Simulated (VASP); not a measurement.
# Lattice of CuO (Tenorite) across functionals and dispersion corrections

How close do the usual functionals, with and without dispersion, come to the cell of CuO (Tenorite)? The levels: LDA, PBEsol, PBE, r2SCAN, PBE + D3(BJ), r2SCAN + rVV10, BLYP + D3(BJ) and revPBE + D3(BJ). The start is a cell from a database of measured crystal structures.

Main program and level: VASP 6.6.1; PBEsol, no spin polarisation; plane waves and PAW (Cu, O), in the first sound run; inputs show where later runs differ.

### 1. The starting structure

Before any relaxation, the start is as follows. It takes space group Cc (No. 9, monoclinic). The conventional cell has a = 4.689 Å, b = 3.427 Å, c = 5.132 Å, α = 90.00°, β = 99.65°, γ = 90.00°. Nearest to Cu lie 4 O at 1.91 to 2.02 Å. Nearest to O lie 4 Cu at 1.91 to 2.02 Å. Farther neighbours and most contacts between anions are not listed.

### 2. Relaxation with LDA

The start need not lie at this functional's minimum. ISIF = 3 frees volume, shape and positions, and EDIFFG sets the threshold on forces and stress at which the search stops. LDA, the lowest rung, knows the local density alone.

Input file INCAR:

```
SYSTEM = CuO
PREC = Accurate
ENCUT = 560
EDIFF = 1E-06
NELM = 100
ISMEAR = -1
SIGMA = 0.05
LREAL = .FALSE.
ALGO = Normal
GGA = CA
NBANDS = 23
LORBIT = 11
LWAVE = .FALSE.
LCHARG = .FALSE.
KPAR = 4
IBRION = 2
NSW = 60
ISIF = 3
EDIFFG = -0.01
```

Input file POSCAR:

```
CuO
1.0
    2.3446500000     -1.7134000000      0.0000000000
    2.3446500000      1.7134000000      0.0000000000
   -0.8605543552      0.0000000000      5.0594363927
Cu O
2 2
Direct
    0.0032000000      0.4968000000      0.0000000000
    0.4968000000      0.0032000000      0.5000000000
    0.5714000000      0.4056000000      0.2537000000
    0.4056000000      0.5714000000      0.7537000000
```

Input file KPOINTS:

```
Automatic mesh
0
Gamma
8 8 5
0 0 0
```

PAW data sets: Cu and O (PBE family, release 64).

Launch:

```
$ mpirun -np 4 vasp_std
```

The log of the run:

```text
[banner, memory and clock lines left out]
running    4 mpi-ranks, on    1 nodes
[...]
|                                                                             |
|               ----> ADVICE to this user running VASP <----                  |
|                                                                             |
|     You enforced a specific xc type in the INCAR file but a different       |
|     [... a line on the potential file left out ...]
|     I HOPE YOU KNOW WHAT YOU ARE DOING!                                     |
|                                                                             |

 LDA part: xc-table for (Slater(with rela. corr.)+CA(PZ))
 , standard interpolation
 POSCAR, INCAR and KPOINTS ok, starting setup
[...]
entering main loop
       N       E                     dE             d eps       ncg     rms          rms(c)
DAV:   1     0.302860600800E+03    0.30286E+03   -0.17507E+04  4446   0.248E+03
DAV:   2     0.109218524646E+02   -0.29194E+03   -0.27281E+03  4383   0.428E+02
DAV:   3    -0.279858326599E+02   -0.38908E+02   -0.36828E+02  5674   0.174E+02
DAV:   4    -0.293224628661E+02   -0.13366E+01   -0.13323E+01  5148   0.339E+01
[...]
DAV:  13    -0.232029660202E+02    0.50954E-04   -0.15220E-04  6899   0.140E-01    0.509E-03
DAV:  14    -0.232029664521E+02   -0.43184E-06   -0.10315E-05  4552   0.335E-02    0.202E-03
DAV:  15    -0.232029664685E+02   -0.16424E-07   -0.58966E-07  2664   0.837E-03
   1 F= -.23202966E+02 E0= -.23194350E+02  d E =-.232030E+02
[... from here on, the cycles between the ionic steps are left out ...]
   2 F= -.23284623E+02 E0= -.23276142E+02  d E =-.816570E-01
   4 F= -.23317805E+02 E0= -.23309262E+02  d E =-.110587E-01
   7 F= -.23340325E+02 E0= -.23331808E+02  d E =-.225101E-01
  10 F= -.23359780E+02 E0= -.23350930E+02  d E =-.983448E-02
  13 F= -.23390265E+02 E0= -.23381546E+02  d E =-.141629E-01
  16 F= -.23406360E+02 E0= -.23397713E+02  d E =-.526302E-02
  19 F= -.23409665E+02 E0= -.23400876E+02  d E =-.266890E-02
  22 F= -.23411715E+02 E0= -.23402700E+02  d E =-.106057E-02
  25 F= -.23413082E+02 E0= -.23403965E+02  d E =-.136717E-02
  28 F= -.23415010E+02 E0= -.23405931E+02  d E =-.163701E-02
  31 F= -.23415930E+02 E0= -.23406869E+02  d E =-.423217E-03
  34 F= -.23416293E+02 E0= -.23407218E+02  d E =-.219613E-03
  37 F= -.23416611E+02 E0= -.23407502E+02  d E =-.675088E-04
  40 F= -.23416847E+02 E0= -.23407776E+02  d E =-.163264E-03
[...]
hard stop encountered!  aborting job ...
[...]
|     The electronic self-consistency was not achieved in the given           |
[...]
soft stop encountered!  aborting job ...
  41 F= -.23420753E+02 E0= -.23411739E+02  d E =-.180275E-01
 deleting file STOPCAR
```

The job ended after 15 min (4 MPI ranks of AMD EPYC 7R43, shared host; peak memory 0.81 GiB).

The logs omit lines about the potential files and the build; timing stands in the text.

The run was stopped at its time limit, by a STOPCAR file.

By then 40 ionic steps had been finished.

More ranks or a longer limit would be the way on, or going on from the last geometry.

### 3. Relaxation with PBEsol

This step: PBEsol, no spin polarisation; plane waves and PAW (Cu, O) (VASP 6.6.1).

PBEsol restores the gradient expansion of exchange and is tuned for the cells of solids.

INCAR: that of step 2 with these lines changed.

```diff
@@ -9,3 +9,3 @@
 ALGO = Normal
-GGA = CA
+GGA = PS
 NBANDS = 23
```

POSCAR is that of step 2.

KPOINTS is that of step 2.

Launch:

```
$ mpirun -np 4 vasp_std
```

The log of the run:

```text
[banner, memory and clock lines left out]
running    4 mpi-ranks, on    1 nodes
 distrk:  each k-point on    1 cores,    4 groups
 distr:  one band on    1 cores,    1 groups

 POSCAR found type information on POSCAR CuO
 POSCAR found :  2 types and       4 ions
 [... a notice as in an earlier step ...]

 LDA part: xc-table for (Slater+PW92), standard interpolation
 POSCAR, INCAR and KPOINTS ok, starting setup
 FFT: planning ... GRIDC
 FFT: planning ... GRID_SOFT
 FFT: planning ... GRID
 WAVECAR not read
 entering main loop
       N       E                     dE             d eps       ncg     rms          rms(c)
DAV:   1     0.304822607366E+03    0.30482E+03   -0.17524E+04  4446   0.248E+03
DAV:   2     0.128784848993E+02   -0.29194E+03   -0.27277E+03  4383   0.428E+02
DAV:   3    -0.259403476687E+02   -0.38819E+02   -0.36748E+02  5659   0.174E+02
DAV:   4    -0.272668694920E+02   -0.13265E+01   -0.13221E+01  5123   0.338E+01
DAV:   5    -0.272884665172E+02   -0.21597E-01   -0.21590E-01  5557   0.381E+00    0.174E+01
DAV:   6    -0.249376773255E+02    0.23508E+01   -0.44483E+01  6189   0.171E+02    0.135E+01
DAV:   7    -0.212028693235E+02    0.37348E+01   -0.11006E+01  5093   0.127E+02    0.267E+00
DAV:   8    -0.213429908637E+02   -0.14012E+00   -0.20057E+00  4565   0.101E+01    0.169E+00
DAV:   9    -0.213009297885E+02    0.42061E-01   -0.78146E-02  7176   0.711E+00    0.470E-01
DAV:  10    -0.212973015427E+02    0.36282E-02   -0.14794E-02  6178   0.169E+00    0.367E-01
DAV:  11    -0.212959184973E+02    0.13830E-02   -0.77521E-03  6648   0.843E-01    0.557E-02
DAV:  12    -0.212959508044E+02   -0.32307E-04   -0.44997E-04  6050   0.265E-01    0.454E-02
DAV:  13    -0.212959557532E+02   -0.49488E-05   -0.44277E-05  6693   0.917E-02    0.539E-03
DAV:  14    -0.212959555432E+02    0.21002E-06   -0.42664E-06  4759   0.194E-02
   1 F= -.21295956E+02 E0= -.21287367E+02  d E =-.212960E+02
 curvature:   0.00 expect dE= 0.000E+00 dE for cont linesearch  0.000E+00
 trial: gam= 0.00000 g(F)=  0.109E+00 g(S)=  0.158E-01 ort = 0.000E+00 (trialstep = 0.100E+01)
 search vector abs. value=  0.125E+00
 bond charge predicted
       N       E                     dE             d eps       ncg     rms          rms(c)
DAV:   1    -0.214330548273E+02   -0.13710E+00   -0.31335E+01  4926   0.481E+01    0.322E+00
DAV:   2    -0.213950767393E+02    0.37978E-01   -0.16375E+00  6593   0.267E+01    0.125E+00
DAV:   3    -0.213655059584E+02    0.29571E-01   -0.16617E-01  5986   0.149E+01    0.859E-01
DAV:   4    -0.213571001369E+02    0.84058E-02   -0.22289E-02  6795   0.392E+00    0.345E-01
DAV:   5    -0.213553290066E+02    0.17711E-02   -0.53576E-03  6943   0.117E+00    0.109E-01
DAV:   6    -0.213551612162E+02    0.16779E-03   -0.57717E-04  6546   0.292E-01    0.356E-02
DAV:   7    -0.213551606409E+02    0.57529E-06   -0.17137E-04  6311   0.119E-01    0.200E-02
DAV:   8    -0.213551542423E+02    0.63986E-05   -0.19965E-05  6556   0.706E-02    0.248E-03
DAV:   9    -0.213551544982E+02   -0.25591E-06   -0.35959E-06  4255   0.177E-02
   2 F= -.21355154E+02 E0= -.21346557E+02  d E =-.591990E-01
[... from here on, the cycles between the ionic steps are left out ...]
   3 F= -.21355407E+02 E0= -.21346801E+02  d E =-.594512E-01
   4 F= -.21362929E+02 E0= -.21354348E+02  d E =-.752253E-02
   5 F= -.21368912E+02 E0= -.21360352E+02  d E =-.135054E-01
   6 F= -.21372607E+02 E0= -.21364062E+02  d E =-.369479E-02
   7 F= -.21382515E+02 E0= -.21373998E+02  d E =-.136029E-01
   8 F= -.21396614E+02 E0= -.21388089E+02  d E =-.277015E-01
   9 F= -.21398855E+02 E0= -.21390245E+02  d E =-.299423E-01
  10 F= -.21402265E+02 E0= -.21393678E+02  d E =-.333530E-01
  11 F= -.21412248E+02 E0= -.21403458E+02  d E =-.998304E-02
  12 F= -.21431479E+02 E0= -.21422653E+02  d E =-.292140E-01
  13 F= -.21413403E+02 E0= -.21405071E+02  d E =-.111381E-01
  14 F= -.21434189E+02 E0= -.21425492E+02  d E =-.319242E-01
  15 F= -.21446548E+02 E0= -.21437875E+02  d E =-.123588E-01
  16 F= -.21449885E+02 E0= -.21441240E+02  d E =-.156958E-01
  17 F= -.21450244E+02 E0= -.21441595E+02  d E =-.160546E-01
  18 F= -.21454498E+02 E0= -.21445707E+02  d E =-.425394E-02
  19 F= -.21454575E+02 E0= -.21445761E+02  d E =-.433064E-02
  20 F= -.21455863E+02 E0= -.21446986E+02  d E =-.128884E-02
  21 F= -.21456028E+02 E0= -.21447120E+02  d E =-.145384E-02
  22 F= -.21456823E+02 E0= -.21447896E+02  d E =-.794731E-03
  23 F= -.21457279E+02 E0= -.21448330E+02  d E =-.125062E-02
  24 F= -.21457955E+02 E0= -.21449010E+02  d E =-.676210E-03
  25 F= -.21458996E+02 E0= -.21450063E+02  d E =-.171674E-02
  26 F= -.21459478E+02 E0= -.21450552E+02  d E =-.482287E-03
  27 F= -.21460341E+02 E0= -.21451435E+02  d E =-.134482E-02
  28 F= -.21460435E+02 E0= -.21451540E+02  d E =-.143960E-02
  29 F= -.21460724E+02 E0= -.21451813E+02  d E =-.289034E-03
  30 F= -.21461150E+02 E0= -.21452194E+02  d E =-.714706E-03
  31 F= -.21461441E+02 E0= -.21452454E+02  d E =-.290677E-03
  32 F= -.21461478E+02 E0= -.21452471E+02  d E =-.327974E-03
  33 F= -.21461556E+02 E0= -.21452546E+02  d E =-.783325E-04
  34 F= -.21461569E+02 E0= -.21452556E+02  d E =-.913566E-04
  35 F= -.21461607E+02 E0= -.21452599E+02  d E =-.374838E-04
  36 F= -.21461605E+02 E0= -.21452603E+02  d E =-.353577E-04
  37 F= -.21461641E+02 E0= -.21452643E+02  d E =-.362515E-04
  38 F= -.21461683E+02 E0= -.21452697E+02  d E =-.780650E-04
  39 F= -.21461711E+02 E0= -.21452727E+02  d E =-.279276E-04
  40 F= -.21461718E+02 E0= -.21452737E+02  d E =-.353645E-04
  41 F= -.21461748E+02 E0= -.21452767E+02  d E =-.292340E-04
 trial-energy change:   -0.000029  1 .order   -0.000029   -0.000034   -0.000023
 step:   1.1520(harm=  1.1520)  dis= 0.00109  next Energy=   -21.461770 (dE=-0.517E-04)
 bond charge predicted
       N       E                     dE             d eps       ncg     rms          rms(c)
DAV:   1    -0.214617497600E+02   -0.15410E-05   -0.16224E-02  4326   0.106E+00    0.494E-02
DAV:   2    -0.214617739798E+02   -0.24220E-04   -0.63395E-04  7047   0.407E-01    0.218E-02
DAV:   3    -0.214617671464E+02    0.68334E-05   -0.36727E-05  6071   0.208E-01    0.151E-02
DAV:   4    -0.214617643150E+02    0.28314E-05   -0.47653E-06  4863   0.695E-02    0.541E-03
DAV:   5    -0.214617639410E+02    0.37402E-06   -0.20557E-06  3097   0.151E-02
  42 F= -.21461764E+02 E0= -.21452785E+02  d E =-.456664E-04
 curvature:  -0.70 expect dE=-0.155E-04 dE for cont linesearch -0.144E-05
 trial: gam= 0.00000 g(F)=  0.152E-04 g(S)=  0.688E-05 ort =-0.150E-04 (trialstep = 0.536E+00)
 search vector abs. value=  0.221E-04
 reached required accuracy - stopping structural energy minimisation
```

It took 15 min on 4 MPI ranks; peak memory 0.85 GiB.

Parts of OUTCAR (step 3):

```text
ion  position               nearest neighbor table
   1  0.003  0.497  0.000-   4 1.91   3 1.93   4 1.98   3 2.02
   2  0.497  0.003  0.500-   3 1.91   4 1.93   3 1.98   4 2.02
   3  0.571  0.406  0.254-   2 1.91   1 1.93   2 1.98   1 2.02
   4  0.406  0.571  0.754-   1 1.91   2 1.93   1 1.98   2 2.02

  LATTYP: Found a base centered monoclinic cell.
 ALAT       =     4.6893000000
 B/A-ratio  =     0.7307700510
 C/A-ratio  =     1.0944277397
 COS(beta)  =    -0.1676807457

 Subroutine GETGRP returns: Found  2 space group operations
 (whereof  1 operations were pure point group operations)

The static configuration has the point symmetry C_1 .
 The point group associated with its full space group is C_1h.

 Found     93 irreducible k-points:

   k-points           NKPTS =     93   k-points in BZ     NKDIM =     93   number of bands    NBANDS=     23

   dimension x,y,z NGX =    24 NGY =   24 NGZ =   40
   dimension x,y,z NGXF=    48 NGYF=   48 NGZF=   80

   ENCUT  =  560.0 eV  41.16 Ry    6.42 a.u.   5.60  5.60  9.90*2*pi/ulx,y,z

   NELECT =      34.0000    total number of electrons

 k-points in reciprocal lattice and weights: Automatic mesh
   0.00000000  0.00000000  0.00000000       0.003
   0.12500000  0.00000000 -0.00000000       0.013
   0.25000000  0.00000000 -0.00000000       0.013
   0.37500000  0.00000000 -0.00000000       0.013
   0.50000000  0.00000000 -0.00000000       0.006
   0.12500000  0.12500000 -0.00000000       0.006
   0.25000000  0.12500000  0.00000000       0.013
   0.37500000  0.12500000  0.00000000       0.013
   0.50000000  0.12500000  0.00000000       0.013
[...]
-0.12500000 -0.25000000  0.40000000       0.013
  -0.12500000 -0.12500000  0.40000000       0.006

 average (electrostatic) potential at core
       1 -66.0285       2 -66.0285       3 -70.8886       4 -70.8886

 E-fermi :   5.1881

 k-point     1 :       0.0000    0.0000    0.0000
  band No.  band energies     occupation
    ...
     12       2.6782      2.00000
     13       2.7386      2.00000
     14       2.7473      2.00000
     15       2.8193      2.00000
     16       3.2396      2.00000
     17       5.8061      0.00001
     18       6.0001      0.00000
     19       6.6759      0.00000
     20      11.2596      0.00000
     21      12.6268      0.00000
    ...

 k-point     2 :       0.1250    0.0000   -0.0000
  band No.  band energies     occupation
    ...
     12       2.7033      2.00000
     13       2.7270      2.00000
     14       2.9387      2.00000
     15       2.9619      2.00000
     16       3.2815      2.00000
     17       5.6221      0.00034
     18       5.9043      0.00000
     19       7.1859      0.00000
     20      11.8390      0.00000
     21      12.1677      0.00000
    ...

 k-point     3 :       0.2500    0.0000   -0.0000
  band No.  band energies     occupation
    ...
     12       2.6381      2.00000
     13       2.7010      2.00000
     14       3.1769      2.00000
     15       3.2417      2.00000
     16       3.3418      2.00000
     17       5.3570      0.06600
     18       5.8034      0.00001
     19       8.2781      0.00000
     20      10.9760      0.00000
     21      13.1940      0.00000
    ...

  Total       -0.0228740     -0.0030969     -0.0059821      0.0000000      0.0000000     -0.0008636
  in kB       -0.8602445     -0.1164690     -0.2249738      0.0000000      0.0000000     -0.0324781
  external PRESSURE =      -0.4005624 kB  Pullay stress =       0.0000000 kB

  energy-cutoff  :      560.00
  volume of cell :       42.60
      direct lattice vectors                 reciprocal lattice vectors
     2.118743307 -1.962455494  0.155543490     0.234535683 -0.254782848  0.019795689
     2.118743307  1.962455494  0.155543490     0.234535683  0.254782848  0.019795689
    -0.429735812  0.000000000  5.091430779    -0.014330156  0.000000000  0.195198926

 POSITION                                       TOTAL-FORCE (eV/Angst)
 -----------------------------------------------------------------------------------
      3.15316     -0.98158      0.24100        -0.007051      0.006510     -0.001071
      2.93829      0.98158      2.78671        -0.007051     -0.006510     -0.001071
      1.98594     -0.01352      1.43598         0.007051      0.003628      0.001071
      1.77107      0.01352      3.98170         0.007051     -0.003628      0.001071
 -----------------------------------------------------------------------------------
    total drift:                               -0.002629      0.000000      0.000320

  FREE ENERGIE OF THE ION-ELECTRON SYSTEM (eV)
  ---------------------------------------------------
  free  energy   TOTEN  =       -21.4617639410 eV

  energy  without entropy=      -21.4438055057  energy(sigma->0) =      -21.45278472

 reached required accuracy - stopping structural energy minimisation

 total charge
# of ion       s       p       d       tot
------------------------------------------
    1        0.408   0.422   9.129   9.959
    2        0.408   0.422   9.129   9.959
    3        1.574   3.377   0.000   4.951
    4        1.574   3.377   0.000   4.951
--------------------------------------------------
tot          3.964   7.598  18.258  29.819

[... 3 further parts left out ...]
```

CONTCAR:

```
CuO
   1.00000000000000
     2.1187433071336494   -1.9624554944354937    0.1555434896037348
     2.1187433071336494    1.9624554944354937    0.1555434896037348
    -0.4297358123471834    0.0000000000000000    5.0914307791331215
  Cu              O
     2     2
Direct
     0.9943899205844647    0.4942092074536159    0.0018569641089102
     0.4942092074536159    0.9943899205844647    0.5018569641089102
     0.4976458423315999    0.4907550296303160    0.2518430358910919
     0.4907550296303160    0.4976458423315999    0.7518430358910918
```

This run has no spin polarisation, although Cu can carry a moment. The k-mesh is coarse for a metal. LASPH is off, so gradient terms of the non-spherical density inside the spheres are left out; for open d or f shells this can shift gaps and moments. The PAW data sets were made with PBE, which is usual practice but a small mismatch for other functionals. Oxides and halides of Cu are often magnetic insulators, and a metal at this level, without U or exact exchange, may be an artefact. The run keeps the 2 symmetry operations of its start, so it cannot find a distortion of lower symmetry.

The steps of the relaxation (22 of 42):

```
step  energy less that of the first step (eV)  largest force (eV/Å)  pressure (GPa)  volume (Å³)
   1                                   0.0000                0.7573           -1.97        40.65
   3                                  -0.0595                0.1728            1.27        39.96
   5                                  -0.0730                0.1731           -2.24        41.10
   7                                  -0.0866                0.1142           -1.48        41.21
   9                                  -0.1029                0.2501            2.06        41.60
  11                                  -0.1163                0.1117            0.52        41.80
  13                                  -0.1174                0.2775           -4.65        44.06
  15                                  -0.1506                0.0576           -0.38        42.59
  17                                  -0.1543                0.0966            1.04        42.28
  19                                  -0.1586                0.1082           -0.35        42.55
  21                                  -0.1601                0.0542            0.10        42.41
  22                                  -0.1609                0.0228            0.30        42.41
  24                                  -0.1620                0.0354           -0.02        42.49
  26                                  -0.1635                0.0238           -0.66        42.71
  28                                  -0.1645                0.0506           -0.03        42.60
  30                                  -0.1652                0.0334            0.38        42.51
  32                                  -0.1655                0.0244           -0.13        42.62
  34                                  -0.1656                0.0140           -0.08        42.59
  36                                  -0.1656                0.0111            0.16        42.53
  38                                  -0.1657                0.0230            0.16        42.56
  40                                  -0.1658                0.0188           -0.07        42.62
  42                                  -0.1658                0.0097           -0.04        42.60
```

```csv
cell as run,before,after,change
a (Å),2.904,2.892,-0.4 %
b (Å),2.904,2.892,-0.4 %
c (Å),5.132,5.110,-0.4 %
α (°),97.78,90.46,-7.5 %
β (°),97.78,90.46,-7.5 %
γ (°),72.32,85.46,+18.2 %
volume (Å³/atom),10.16,10.65,+4.8 %
```

The atoms that moved most (Å, as changes of fractional coordinates times the final cell):

```
atom      dx      dy      dz  length
  O3   0.025   0.312  -0.008   0.313
  O4   0.025  -0.312  -0.008   0.313
 Cu2  -0.025  -0.012   0.008   0.029
 Cu1  -0.025   0.012   0.008   0.029
```

The relaxed structure:

```
Cu O
1.0
     2.11874   -1.96246    0.15554
     2.11874    1.96246    0.15554
    -0.42974    0.00000    5.09143
Cu O
2 2
Direct
  0.99439 0.49421 0.00186
  0.49421 0.99439 0.50186
  0.49765 0.49076 0.25184
  0.49076 0.49765 0.75184
```

This step gave:

| Quantity | Value |
| --- | --- |
| electrons | 34 |
| bands | 23 |
| irreducible k-points | 93 |
| symmetry operations | 2 |
| free energy (TOTEN) | -21.46 eV |
| energy at zero smearing | -21.45 eV |
| Fermi energy | 5.188 eV |
| pressure | -0.04006 GPa |
| metallic | yes |
| SCF cycles over all ionic steps | 299 |

It ends with a largest force of 0.010 eV/Å and a pressure of -0.04 GPa. The volume lies +4.8 % from that of the database's start.

(Part 1 of 3 ends here.)

[Lines on the potential files, build, host, timing and source positions are cut from VASP's logs without a mark.]

[Logs are printed without paths, hosts, clocks, repeated set-up lines and the standing remarks that a program may print on its own settings, such as how far it seeks lower states.]

[Hosts, paths, dates, database ids (printed as entryN), source tags and the programs' standing remarks are cut or masked in the printed files.]

[A measured line is paired with the nearest computed mode of its activity, which favours agreement.]

[In band tables of VASP the shares of atoms and orbitals are scaled to a sum of 1 inside the atoms' spheres.]
